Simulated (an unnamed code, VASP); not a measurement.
# Cross-check of Te2Pt (Moncheite) between VASP and the unnamed code, part 2 of 2

Aim: how closely do two programs agree when they are given the same cell, functional and k mesh? The cell is taken from a series of runs on this material, whose earlier steps may have relaxed, scaled, displaced or heated it; both programs get it as it stands.

VASP 6.6.1 and the unnamed code.

So far: Set-up; the unnamed code: relaxation of cell and atoms, PBEsol, pair 1; VASP: relaxation of cell and atoms, PBEsol, pair 1; Side by side.

## (5) VASP: relaxation of cell and atoms, PBEsol, pair 2

Level of this step: PBEsol; plane waves and PAW (Te, Pt) (VASP).

The relaxed volume is the usual yardstick between codes: in a stiff, nearly cubic crystal its relative difference is about their pressure difference at one cell divided by the bulk modulus.

The input, INCAR:

```
SYSTEM = Te2Pt
PREC = Accurate
ENCUT = 500
EDIFF = 1E-07
NELM = 120
ISMEAR = 0
SIGMA = 0.1
LREAL = .FALSE.
ALGO = Normal
GGA = PS
NBANDS = 17
LASPH = .TRUE.
LORBIT = 11
LWAVE = .FALSE.
LCHARG = .FALSE.
ISIF = 3
IBRION = 2
NSW = 80
EDIFFG = -0.005
GGA_COMPAT = .FALSE.
NELMIN = 4
KPAR = 2
```

The input, POSCAR:

```
Te2Pt
1.0
    4.0380510000      0.0000000000      0.0000000000
   -2.0190250000      3.4970540000      0.0000000000
    0.0000000000      0.0000000000      5.1766040000
Te Pt
2 1
Direct
    0.3333333333      0.6666666667      0.2609994892
    0.6666666667      0.3333333333      0.7390005108
    0.0000000000      0.0000000000      0.0000000000
```

The input, KPOINTS:

```
Automatic mesh
0
Gamma
15 15 10
0 0 0
```

PAW data sets: Te and Pt (PBE family, release 64).

Command:

```bash
> mpirun -np 2 vasp_std
```

Numbers of over 12 decimals in the logs are rounded to 6 here.

What it wrote:

```text
[banner, memory and clock lines left out]
running    2 mpi-ranks, on    1 nodes
[...]
[... a notice as in an earlier step ...]

 LDA part: xc-table for (Slater+PW92), standard interpolation
 POSCAR, INCAR and KPOINTS ok, starting setup
[...]
entering main loop
       N       E                     dE             d eps       ncg     rms          rms(c)
DAV:   1     0.100227432784E+03    0.10023E+03   -0.91288E+03  8116   0.107E+03
DAV:   2    -0.115083765034E+02   -0.11174E+03   -0.10858E+03 10291   0.197E+02
DAV:   3    -0.156790813347E+02   -0.41707E+01   -0.41388E+01  9796   0.392E+01
DAV:   4    -0.157317131792E+02   -0.52632E-01   -0.52616E-01 10789   0.475E+00
[...]
DAV:  13    -0.152645193751E+02    0.14017E-06   -0.18622E-06  8725   0.878E-03    0.697E-03
DAV:  14    -0.152645186972E+02    0.67787E-06   -0.19407E-06  8788   0.117E-02    0.195E-03
DAV:  15    -0.152645187229E+02   -0.25689E-07   -0.10411E-07  4408   0.207E-03
   1 F= -.15264519E+02 E0= -.15260836E+02  d E =-.152645E+02
[... from here on, the cycles between the ionic steps are left out ...]
   2 F= -.15264827E+02 E0= -.15261171E+02  d E =-.308548E-03
   3 F= -.15264834E+02 E0= -.15261183E+02  d E =-.315621E-03
   4 F= -.15265040E+02 E0= -.15261402E+02  d E =-.205727E-03
   5 F= -.15265182E+02 E0= -.15261558E+02  d E =-.347380E-03
   6 F= -.15265239E+02 E0= -.15261644E+02  d E =-.404189E-03
   7 F= -.15265253E+02 E0= -.15261650E+02  d E =-.418851E-03
   8 F= -.15265285E+02 E0= -.15261684E+02  d E =-.320674E-04
   9 F= -.15265339E+02 E0= -.15261743E+02  d E =-.853363E-04
  10 F= -.15265342E+02 E0= -.15261749E+02  d E =-.887306E-04
  11 F= -.15265341E+02 E0= -.15261752E+02  d E =0.629351E-06
  12 F= -.15265346E+02 E0= -.15261755E+02  d E =-.402043E-05
[...]
reached required accuracy - stopping structural energy minimisation
```

Parts of OUTCAR (step 5):

```text
  Total        0.0062192      0.0062192     -0.0005503      0.0000000      0.0000000     -0.0000000
  in kB        0.1371322      0.1371321     -0.0121342      0.0000000      0.0000000     -0.0000000
  external PRESSURE =       0.0873767 kB  Pullay stress =       0.0000000 kB

 POSITION                                       TOTAL-FORCE (eV/Angst)
 -----------------------------------------------------------------------------------
      0.00000      2.33390      1.34723        -0.000000     -0.000000      0.000326
      2.02122      1.16695      3.78717         0.000000      0.000000     -0.000326
      4.04244      0.00000     -0.00000        -0.000000     -0.000000      0.000000
 -----------------------------------------------------------------------------------
    total drift:                                0.000000      0.000000      0.000000

  FREE ENERGIE OF THE ION-ELECTRON SYSTEM (eV)
  ---------------------------------------------------
  free  energy   TOTEN  =       -15.2653459451 eV

  energy  without entropy=      -15.2581638220  energy(sigma->0) =      -15.26175488

[... 2 parts as in an earlier step ...]

[... 2 further parts left out ...]
[key lines of the parts left out:]
E-fermi :   8.6648
```

## (6) the unnamed code: relaxation of cell and atoms, PBEsol, pair 2

The same cell, functional, mesh and smearing now go to the unnamed code, which takes its cutoff from its data sets.

The cell is taken from a series of runs on this material, whose earlier steps may have relaxed, scaled, displaced or heated it; both programs get it as it stands.

The input, input.yaml:

```yaml
crystal:
  lattice:
    - [4.0380505046, 0.0, 0.0]
    - [-2.0190252523, 3.4970543187, 0.0]
    - [0.0, 0.0, 5.1766039867]
  atoms:
    - { symbol: Te, position: [0.3333333333, 0.6666666667, 0.2609995097] }
    - { symbol: Te, position: [0.6666666667, 0.3333333333, 0.7390004903] }
    - { symbol: Pt, position: [0.0, 0.0, 0.0] }
kpoints:
  mp_grid: { grid: [15, 15, 10] }
hamiltonian:
  xc: pbesol
  pseudopotentials: { kind: paw, paw: { folder: soft_1 }, xc_functional: pbe }
scf:
  occupations: { method: gaussian, width: 0.1 }
output:
  forces: true
  stress: true
  eigenvalues: true
  write_density: true
  write_potential: true
  elf: true
  volumetric_format: npy
relax:
  adjacent_minimum: "off"
  f_tol: 0.005
  max_steps: 80
  cell: { stress_tol: 0.05 }
```

Command:

```bash
> dft run input.yaml --threads 4 --pin off --max-ram 8192MiB --backend cpu --events-out ev --progress --plain --runs-dir out
```

What it wrote:

```text
[...]
Crystal: 3 atoms, lattice volume = 73.100 Å³
Basis set: ecut = 420 eV, 1409 PW (Γ), exchange–correlation on 54×54×72 points (8 copies of the dense FFT grid, shifted against one another)
Bands: 30, of which v1, the nominal top of the filled ones, is band 25 counted from 1 (24 counted from 0)
Symmetry: 12 space group operations
[...]
k-points: 238 of 2250
[...]
--- Relaxed structure (4 steps of the walk, 3 accepted, 1 SCFs on fresh bases) ---
[...]
cell:  # Å, volume = 72.7795 Å³
    - [4.044230, 0.0, -1.762780183983595e-18]
    - [-2.022115, 3.502406, 8.813900919917971e-19]
    - [-2.2598070325650924e-18, 0, 5.138150]
  atoms:
    - { symbol: Te, position: [0.333333, 0.666667, 0.262034] }
    - { symbol: Te, position: [0.666667, 0.333333, 0.737966] }
    - { symbol: Pt, position: [0, 0, 0.0] }
[key lines of the parts left out:]
SCF converged after 5 iterations
Free energy (F): -26189.818426 eV
Fermi energy:    13.760788 eV
P = ⅓ Tr σ = -0.0079 GPa (-0.079 kbar)
```

Elapsed: 63 s, on 4 threads of AMD EPYC (Zen 3), shared host; peak memory 0.72 GiB.

## (7) Comparison

What differs besides the data sets and the points named for the pairs above, as far as they apply: the data sets hold 50 valence electrons in the unnamed code (on its PAW soft_1 files) and 22 in VASP. Total energies have different zeros and are not compared.

The two programs side by side:

```csv
quantity,unnamed code,VASP,difference
volume (Å³),72.78,72.66,+0.16 %
"edge a after relaxation, in the typed setting (Å)",4.044,4.042,+0.04 %
"edge c after relaxation, in the typed setting (Å)",5.138,5.134,+0.07 %
```

## (8) VASP: zone-centre phonons, PBEsol

Second derivatives magnify differences that forces hide, and they need a tight electronic threshold.

The input, INCAR:

```
SYSTEM = Te2Pt
PREC = Accurate
ENCUT = 500
EDIFF = 1E-08
NELM = 120
ISMEAR = 1
SIGMA = 0.2
LREAL = .FALSE.
ALGO = Normal
GGA = PS
NBANDS = 17
LASPH = .TRUE.
LORBIT = 11
LWAVE = .FALSE.
LCHARG = .FALSE.
ISIF = 2
IBRION = 8
GGA_COMPAT = .FALSE.
KPAR = 2
```

The input, POSCAR:

```
Te2Pt
1.0
    4.0442821069      0.0000000000      0.0000000000
   -2.0221410535      3.5024510447      0.0000000000
    0.0000000000      0.0000000000      5.1381840188
Te Pt
2 1
Direct
    0.3333333333      0.6666666667      0.2619605246
    0.6666666667      0.3333333333      0.7380394754
    0.0000000000      0.0000000000      0.0000000000
```

KPOINTS is that of step 5.

Command:

```bash
> mpirun -np 2 vasp_std
```

What it wrote:

```text
[... set-up lines as in an earlier step ...]
 entering main loop
       N       E                     dE             d eps       ncg     rms          rms(c)
DAV:   1     0.100296434598E+03    0.10030E+03   -0.91548E+03  8156   0.107E+03
DAV:   2    -0.113846008011E+02   -0.11168E+03   -0.10841E+03 10126   0.198E+02
DAV:   3    -0.156728685569E+02   -0.42883E+01   -0.42504E+01  9715   0.396E+01
DAV:   4    -0.157268397184E+02   -0.53971E-01   -0.53949E-01 10587   0.481E+00
[...]
DAV:  14    -0.152623145712E+02    0.70319E-06   -0.20858E-06  8736   0.121E-02    0.194E-03
DAV:  15    -0.152623145971E+02   -0.25928E-07   -0.11394E-07  9513   0.208E-03    0.115E-03
DAV:  16    -0.152623145961E+02    0.98885E-09   -0.34085E-09  4460   0.478E-04
   1 F= -.15262315E+02 E0= -.15261648E+02  d E =-.199829E-02
 Linear response reoptimize wavefunctions to high precision
DAV:   1    -0.152623145952E+02    0.92587E-09   -0.34993E-10  5697   0.134E-04
DAV:   2    -0.152623145952E+02   -0.24329E-10   -0.42341E-11  4313   0.491E-05
 Linear response DOF=           4
 Linear response progress:
[...]
RMM:  10    -0.254111387441E+00   -0.49385E-07   -0.19372E-07 35481   0.275E-04    0.197E-05
RMM:  11    -0.254111495923E+00   -0.10848E-06    0.39533E-08 36028   0.853E-05    0.144E-05
RMM:  12    -0.254111490937E+00    0.49852E-08   -0.14833E-08 36594   0.584E-05    0.330E-06
 first order change of Fermi-energy  -0.18598E-03
 force on displaced ion       3 direction 1 : -11.786   0.000   0.000
 Linear response progress:
  Degree of freedom:   4/  4
       N       E                     dE             d eps       ncg     rms          rms(c)
RMM:   1    -0.270064756516E+00   -0.27006E+00   -0.26871E-01 13884   0.327E+00
RMM:   2    -0.264119408652E+00    0.59453E-02   -0.63064E-03 12162   0.495E-01    0.183E-01
RMM:   3    -0.263985406165E+00    0.13400E-03   -0.42842E-04 13178   0.126E-01    0.107E-01
RMM:   4    -0.264330540276E+00   -0.34513E-03   -0.44986E-04 13623   0.111E-01    0.244E-02
[...]
RMM:  12    -0.264340727820E+00   -0.47427E-07   -0.99182E-09 14628   0.484E-05    0.326E-06
RMM:  13    -0.264340758197E+00   -0.30377E-07   -0.11390E-08 14518   0.448E-05    0.949E-07
RMM:  14    -0.264340756830E+00    0.13670E-08   -0.76651E-09 10799   0.419E-05    0.237E-07
 first order change of Fermi-energy  -0.35830E-03
 force on displaced ion       3 direction 3 :  -0.000   0.000 -10.605
 Linear response finished
```

Hardware: 2 MPI ranks of AMD EPYC 7B13 (Zen 3), shared host.

From OUTCAR (step 8):

```text
  Total       -0.0416120     -0.0416120     -0.0280528      0.0000000      0.0000000     -0.0000000
  in kB       -0.9160227     -0.9160227     -0.6175373      0.0000000      0.0000000     -0.0000000
  external PRESSURE =      -0.8165276 kB  Pullay stress =       0.0000000 kB

 POSITION                                       TOTAL-FORCE (eV/Angst)
 -----------------------------------------------------------------------------------
     -0.00000      2.33497      1.34600        -0.000000     -0.000000      0.005132
      2.02214      1.16748      3.79218         0.000000      0.000000     -0.005132
      0.00000      0.00000      0.00000        -0.000000      0.000000      0.000000
 -----------------------------------------------------------------------------------
    total drift:                               -0.000000      0.000000      0.000000

[... 1 part as in an earlier step ...]

[... 1 further part left out ...]
```

## (9) the unnamed code: zone-centre phonons, PBEsol

The same cell, functional, mesh and smearing now go to the unnamed code, which takes its cutoff from its data sets.

The cell is taken from a series of runs on this material, whose earlier steps may have relaxed, scaled, displaced or heated it; both programs get it as it stands.

input.yaml, the sections that differ from step 6:

```yaml
crystal:
  lattice:
    - [4.0442821069, 0.0, 0.0]
    - [-2.0221410535, 3.5024510447, 0.0]
    - [0.0, 0.0, 5.1381840188]
  atoms:
    - { symbol: Te, position: [0.3333333333, 0.6666666667, 0.2619605246] }
    - { symbol: Te, position: [0.6666666667, 0.3333333333, 0.7380394754] }
    - { symbol: Pt, position: [0.0, 0.0, 0.0] }
scf:
  occupations: { method: methfessel_paxton, width: 0.2 }
output:
  eigenvalues: true
phonons:
  method: fd
  supercell: [1, 1, 1]
  amplitude: 0.01
# kpoints, hamiltonian: as in step 6
# relax: removed
```

Command:

```bash
> dft run input.yaml --threads 4 --pin off --max-ram 8192MiB --backend cpu --events-out ev --progress --plain --runs-dir out
```

What it wrote:

```text
[...]
Crystal: 3 atoms, lattice volume = 72.782 Å³
Basis set: ecut = 420 eV, 1409 PW (Γ), exchange–correlation on 60×60×72 points (8 copies of the dense FFT grid, shifted against one another)
Bands: 30, of which v1, the nominal top of the filled ones, is band 25 counted from 1 (24 counted from 0)
Symmetry: 12 space group operations
k-points: 238 of 2250
[...]
largest difference from the sums on the solved wave vectors: F 5.96e-1 eV, S 8.50e-4 and C_V 2.53e-4 eV/K
  zero-point energy: 0.064241 eV/cell   skipped modes (ω ≤ 0): 45, of them read as no rigid motion or as one in doubt: 42 (5.813e-2 modes/cell left out, lowest -28.84 cm⁻¹)   left out of the sums: 6.54e-3 of the cell's modes: C_V's classical limit lies that fraction below 3 k_B per atom; for a crystal, a wire or a layer, F and S can be off by more, and a phonons.interpolated_qmesh denser along its periods is the remedy for the sampling
[key lines of the parts left out:]
SCF converged after 10 iterations
Free energy (F): -26189.815504 eV
Fermi energy:    13.763604 eV
```

Wall time 2.2 min (4 threads of AMD EPYC (Zen 3), shared host); peak memory 1.3 GiB.

## (10) Differences

What differs besides the data sets and the points named for the pairs above, as far as they apply: the data sets hold 50 valence electrons in the unnamed code (on its PAW soft_1 files) and 22 in VASP. Total energies have different zeros and are not compared.

Both answers:

```csv
quantity,unnamed code,VASP,difference
optical mode 1 to 2 (cm⁻¹),105.4,105.6,-0.21 %
optical mode 3 (cm⁻¹),152.3,152.8,-0.29 %
optical mode 4 (cm⁻¹),161.5,161.5,+0.00 %
optical mode 5 to 6 (cm⁻¹),170.2,170.3,-0.06 %
```

Modes are paired by rising frequency, not by their patterns, so a pair may set unlike modes beside each other; they are those without the splitting of longitudinal modes.

## (11) What came out

| Quantity | Value |
| --- | --- |
| difference in volume (relaxation of cell and atoms, PBEsol, pair 1) | 0.15 % |
| difference in volume (relaxation of cell and atoms, PBEsol, pair 2) | 0.16 % |
| r.m.s. difference of the optical zone-centre modes, each program's sorted by frequency (zone-centre phonons, PBEsol) | 0.23 cm⁻¹ |

**Reading.** The difference in volume is 0.16 % (relaxation of cell and atoms, PBEsol, pair 2), within the 1.2 % picked in this series as the mark of a large difference, as far as the stopping tolerances let one tell. The data sets hold unlike numbers of valence electrons (50 in the unnamed code and 22 in VASP), so part of the differences may come from the potentials. How closely two codes agree says nothing of how well the functional describes the real material.

[Lines on the potential files, build, host, timing and source positions are cut from VASP's logs without a mark.]

[Logs are printed without paths, hosts, clocks, repeated set-up lines and the standing remarks that a program may print on its own settings, such as how far it seeks lower states.]

[Hosts, paths, dates, database ids (printed as entryN), source tags and the programs' standing remarks are cut or masked in the printed files.]

[VASP runs that did not converge can be left out without a line of their own.]
